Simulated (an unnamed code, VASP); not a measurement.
# TiS2: VASP beside the unnamed code, part 2 of 2

Wanted: the spread between two codes on one cell, functional and k mesh. The cell is taken from a series of runs on this material, whose earlier steps may have relaxed, scaled, displaced or heated it; both programs get it as it stands.

VASP 6.6.1 and the unnamed code.

So far: Starting point; VASP: zone-centre phonons, PBE with D3(BJ).

**3. The unnamed code: zone-centre phonons, PBE with D3(BJ)**

Level of this step: the unnamed code beside VASP: Kohn-Sham DFT, plane waves, PBE with D3(BJ) (unnamed code).

The unnamed code runs on its PAW soft_1 files.

The same cell, functional, mesh and smearing now go to the unnamed code, which takes its cutoff from its data sets.

input.yaml reads:

```yaml
crystal:
  lattice:
    - [3.3269525469, 0.0, 0.0]
    - [-1.6634762734, 2.8812254228, 0.0]
    - [0.0, 0.0, 5.544994836]
  atoms:
    - { symbol: S, position: [0.3333333333, 0.6666666667, 0.2600137684] }
    - { symbol: S, position: [0.6666666667, 0.3333333333, 0.7399862316] }
    - { symbol: Ti, position: [0.0, 0.0, 0.0] }
kpoints:
  mp_grid: { grid: [15, 15, 8] }
hamiltonian:
  xc: pbe
  dispersion: d3bj
  pseudopotentials: { kind: paw, paw: { folder: soft_1 } }
scf:
  occupations: { method: methfessel_paxton, width: 0.2 }
output:
  eigenvalues: true
phonons:
  method: dfpt
```

On the command line:

```
dft run input.yaml --threads 4 --pin off --max-ram 10240MiB --backend cpu --events-out ev --progress --plain --runs-dir out
```

Numbers of over 12 decimals in the logs are rounded to 6 here.

The log of the run:

```text
Engine: dft, x86_64-unknown-linux-gnu
Pseudopotentials: kind: paw
Pseudopotential: S, paw, valence charge 6, recommended cutoff 420 eV (normal), soft_1/S.paw
Pseudopotential: Ti, paw, valence charge 12, recommended cutoff 420 eV (normal), soft_1/Ti.paw
Functional definition: PBE
  parameter kappa = 0.804
  parameter beta = 0.066725
  exchange = pbe_x(kappa = kappa, mu = beta*pi^2/3)
  correlation = pbe_c(beta = beta)
Crystal: 3 atoms, lattice volume = 53.153 Å³
Basis set: ecut = 420 eV, 1051 PW (Γ), exchange–correlation on 48×48×80 points (8 copies of the dense FFT grid, shifted against one another)
Bands: 16, of which v1, the nominal top of the filled ones, is band 12 counted from 1 (11 counted from 0)
Symmetry: 12 space group operations
k-points: 488 of 1800 (irreducible under 2 space group operations, time reversal used)
Non-local potential: S, projectors of the file, l = 0: 2, l = 1: 2, l = 2: 1
Non-local potential: Ti, projectors of the file, l = 0: 3, l = 1: 2, l = 2: 3, l = 3: 1
PAW form: soft (Blöchl's): semilocal exchange-correlation on the pseudo side does not see the compensation charge
PAW one-centre angular grid: S, 110 points (default); XC on 64 Gauss nodes
PAW one-centre angular grid: Ti, 590 points (default); XC on 64 Gauss nodes
Initial density: superposition of atomic densities (chi_scale 0.1, normalization cell, long waves kept (reshape's long-wave potential 0.06 eV rms))
Initial wavefunctions: pseudopotential atomic-orbital guess
Functional: x = pbe(κ = 0.804, μ = 0.219515), c = pbe(β = 0.066725)
SCF iter   1: F=—  HF=-4310.787636 eV  |F-HF|=—  |Δ(HF+E_count)|=         —  Δρ=9.83e-2  dr2=1.60e1  ethr=3.10e-3  ⟨swp⟩=5.4  Hψ=42052  notcnv=0
preconditioner: auto → Kerker (q_TF=auto, 2.390 Å⁻¹)  [metal: Δε(μ)=0.009 eV  Ē_g=6.586 eV  σ=0.200 eV  W_gap=0.04  n_scr=10 (ndim 8)  ℏωp=20.4 eV  f_vac=0.000  D(μ)=1.30/eV (n_scr^D=2)]
SCF iter   2: F=—  HF=-4309.561039 eV  |F-HF|=—  |Δ(HF+E_count)|=    1.23e0  S|Δr|=    0.00e0  Δρ=5.08e-2  dr2=5.29e0  ethr=3.10e-3  ⟨swp⟩=2.7  Hψ=14264  notcnv=0
SCF iter   3: F=—  HF=-4308.860126 eV  |F-HF|=—  |Δ(HF+E_count)|=   7.01e-1  S|Δr|=    0.00e0  Δρ=1.05e-2  dr2=1.96e-1  ethr=3.10e-3  ⟨swp⟩=3.1  Hψ=13637  notcnv=0
SCF iter   4: F=—  HF=-4308.834483 eV  |F-HF|=—  |Δ(HF+E_count)|=   2.56e-2  S|Δr|=    0.00e0  Δρ=3.94e-3  dr2=1.25e-2  ethr=8.18e-4  ⟨swp⟩=1.5  Hψ=11576  notcnv=0
SCF iter   5: F=—  HF=-4308.835931 eV  |F-HF|=—  |Δ(HF+E_count)|=   1.45e-3  S|Δr|=    0.00e0  Δρ=1.62e-3  dr2=2.00e-3  ethr=5.21e-5  ⟨swp⟩=2.0  Hψ=10793  notcnv=0
SCF iter   6: F=—  HF=-4308.836441 eV  |F-HF|=—  |Δ(HF+E_count)|=   5.10e-4  S|Δr|=    0.00e0  Δρ=4.81e-4  dr2=1.67e-4  ethr=8.32e-6  ⟨swp⟩=2.1  Hψ=10715  notcnv=0
SCF iter   7: F=—  HF=-4308.836476 eV  |F-HF|=—  |Δ(HF+E_count)|=   3.52e-5  S|Δr|=    0.00e0  Δρ=9.41e-5  dr2=7.13e-6  ethr=6.95e-7  ⟨swp⟩=2.3  Hψ=12264  notcnv=0
SCF iter   8: F=—  HF=-4308.836480 eV  |F-HF|=—  |Δ(HF+E_count)|=   3.81e-6  S|Δr|=    0.00e0  Δρ=2.12e-5  dr2=3.06e-7  ethr=2.97e-8  ⟨swp⟩=2.1  Hψ=11152  notcnv=0
SCF iter   9: F=—  HF=-4308.836480 eV  |F-HF|=—  |Δ(HF+E_count)|=   2.59e-9  S|Δr|=    0.00e0  Δρ=8.68e-6  dr2=5.70e-8  ethr=1.28e-9  ⟨swp⟩=2.1  Hψ=11557  notcnv=0
SCF iter  10: F=—  HF=-4308.836480 eV  |F-HF|=—  |Δ(HF+E_count)|=  7.36e-10  S|Δr|=    0.00e0  Δρ=9.11e-7  dr2=4.30e-10  ethr=2.38e-10  ⟨swp⟩=2.6  Hψ=11761  notcnv=0
SCF iter  11: F=—  HF=-4308.836480 eV  |F-HF|=—  |Δ(HF+E_count)|=  6.19e-10  S|Δr|=    0.00e0  Δρ=2.63e-7  dr2=4.03e-11  ethr=1.79e-12  ⟨swp⟩=2.3  Hψ=13985  notcnv=0
SCF iter  12: F=-4308.836480 eV  HF=-4308.836480 eV  |F-HF|=1.82e-12  |Δ(HF+E_count)|=  4.27e-11  S|Δr|=    0.00e0  Δρ=6.10e-8  dr2=2.25e-12  ethr=1.00e-12  ⟨swp⟩=7.4  Hψ=37898  notcnv=0
the search or the solves at the SCF's close seem to have found levels that the self-consistency loop had missed (the run counts 11). By its estimate they hold under 1e-12 electrons; where the run keeps them, the occupations were computed again with them
SCF 1 converged in 12 iterations: F = -4308.836480 eV  dr2 = 2.25e-12
  greatest PAW one-centre occupation: 0.999 electrons in one spin orbital (limit 2), on the Ti atom at site 2 (counted from 0), in its partial waves of l = 0
DFPT response loops at Γ: preconditioner auto → Kerker (q_TF=auto, 2.390 Å⁻¹) (partly filled bands, converged f_vac=0.002); β = 1.00, the filter's whole step (`scf.mixing.beta` (0.50) is not read by the response loops under this deck's `scf.mixing.preconditioner`; to damp them name `kerker` or `kerker_dos`, under which they read `scf.mixing.beta`, and type it under 1.00, their step now; both keys bind the ground state too); Broyden in place of MSR1
SCF converged after 12 iterations
Stability not checked: this state was not tested for a lower state beside it, because cold or Methfessel-Paxton smearing, or corrected tetrahedra, fill the levels in a way that the test cannot read (fill_not_monotonic; see scf.lower_state_search)
Free energy (F): -4308.836480 eV
Harris-Foulkes:  -4308.836480 eV  (|F-HF|=1.82e-12)
Internal energy: -4308.838195 eV  (E = F + TS)
E sigma→0 (E₀):  -4308.836909 eV
Entropy (-TS):   0.001715 eV (0.572 meV/atom)
Fermi energy:    8.838563 eV
--- Per-component energies (eV) ---
  E_band       = -190.263938
  E_kinetic    = 492.530676
  E_local      = -1536.041829  (includes V_loc(G=0)·N_el)
  E_nonlocal   = 128.401950
  E_hartree    = 614.256749
  E_xc         = -295.212515
  E_vxc        = -312.563331  (∫ρ·V_xc dr)
  E_paw        = -2258.092281  (= ΣΔE_a)
  E_vpaw       = -191.104823  (= ΣTr[D̂ρ^β])
  E_aug_tail   = -0.000074  (compensation charges beyond the density's cutoff)
  E_ewald      = -1453.431404
  E_disp       = -1.249466  (pairwise vdW)
  E_smearing   = 0.001715  (= −TS)
  E_closure    = 0.000000  (closes the sum)
  Σ components = -4308.836480   (vs F -4308.836480, Δ=0.00e0)
--- Band table (eV; the first three rows and the last of 488) ---
  k-point 0: bands = [... 8 lower, 6.1440, 8.9804, 9.1037, 9.1037, 9.4462, 9.4462, 9.6870, 12.3772]
  k-point 1: bands = [... 8 lower, 6.1531, 8.4712, 9.0627, 9.0627, 9.4433, 9.4433, 9.9763, 12.4406]
  k-point 2: bands = [... 8 lower, 6.1756, 7.5873, 8.9687, 8.9687, 9.4345, 9.4345, 10.2711, 12.5931]
  k-point 487: bands = [... 8 lower, 5.4103, 5.7801, 6.1762, 6.9921, 9.9244, 10.5572, 10.8813, 11.8849]
--- Phonons (Γ-DFPT): 4 representative perturbations + reference, on 488 of 1800 k-points (Σ response iterations 12) ---
  k mesh reduced under 2 symmetry operations, with k and −k counted as one. Each operation leaves every solved perturbation unchanged. A smaller set is not used because it would not reduce the number of displacements times k-points to solve
  ASR residual: 3.184e-5 → 0.000e0 eV/Å²; symmetrization residual: 5.850e-6 eV/Å²
  pairwise dispersion correction: d3bj (s6 = 1.0, s8 = 0.7875, a1 = 0.4289, a2_bohr = 4.4407), with the weights of each atom's references fixed at the reference crystal's, and the forces and stress that the weights' published response gives there kept as a pressure on the atom's counted neighbours (hamiltonian.dispersion)
  ASR residual per site (eV/Å²): 3.18e-5 3.18e-5 4.36e-6
  Γ frequencies (cm⁻¹): 0.00 0.00 0.00 178.89 178.89 243.86 243.86 345.55 388.97
  non-analytic LO–TO correction: not included (Born effective charges unavailable; polar crystals: no LO–TO splitting at Γ)
```

It took 2.3 min on 4 threads of Intel Xeon at 2.50GHz (Skylake/Cascade Lake), shared host; peak memory 1.5 GiB.

Reading the cycles: dr2 is the Hartree energy of the density residual (eV), the measure of convergence; HF is the Harris–Foulkes estimate of the energy, which meets the free energy F at convergence.

**4. Side by side**

Known differences besides the potentials themselves: the cutoff is 420 eV in the unnamed code and 500 eV in VASP; the unnamed code takes the dispersion share of the force constants at frozen C6 weights, VASP differentiates the full forces; VASP uses finite displacements, the unnamed code perturbation theory. Total energies have different zeros and are not compared.

Compared:

| quantity | unnamed code | VASP | difference |
| --- | --- | --- | --- |
| optical mode 1 to 2 (cm⁻¹) | 178.9 | 179.2 | -0.20 % |
| optical mode 3 to 4 (cm⁻¹) | 243.9 | 243.9 | -0.03 % |
| optical mode 5 (cm⁻¹) | 345.6 | 345.6 | -0.02 % |
| optical mode 6 (cm⁻¹) | 389.0 | 390.0 | -0.27 % |

Modes are paired by rising frequency, not by their patterns, so a pair may set unlike modes beside each other; they are those without the splitting of longitudinal modes.

**5. Results**

- r.m.s. difference of the optical zone-centre modes, each program's sorted by frequency (zone-centre phonons, PBE with D3(BJ)): 0.48 cm⁻¹

In words: The r.m.s. difference of the optical zone-centre modes, each program's sorted by frequency is 0.48 cm⁻¹ (zone-centre phonons, PBE with D3(BJ)). How closely two codes agree says nothing of how well the functional describes the real material.

[Lines on the potential files, build, host, timing and source positions are cut from VASP's logs without a mark.]

[Logs are printed without paths, hosts, clocks, repeated set-up lines and the standing remarks that a program may print on its own settings, such as how far it seeks lower states.]

[Hosts, paths, dates, database ids (printed as entryN), source tags and the programs' standing remarks are cut or masked in the printed files.]

[VASP runs that did not converge can be left out without a line of their own.]
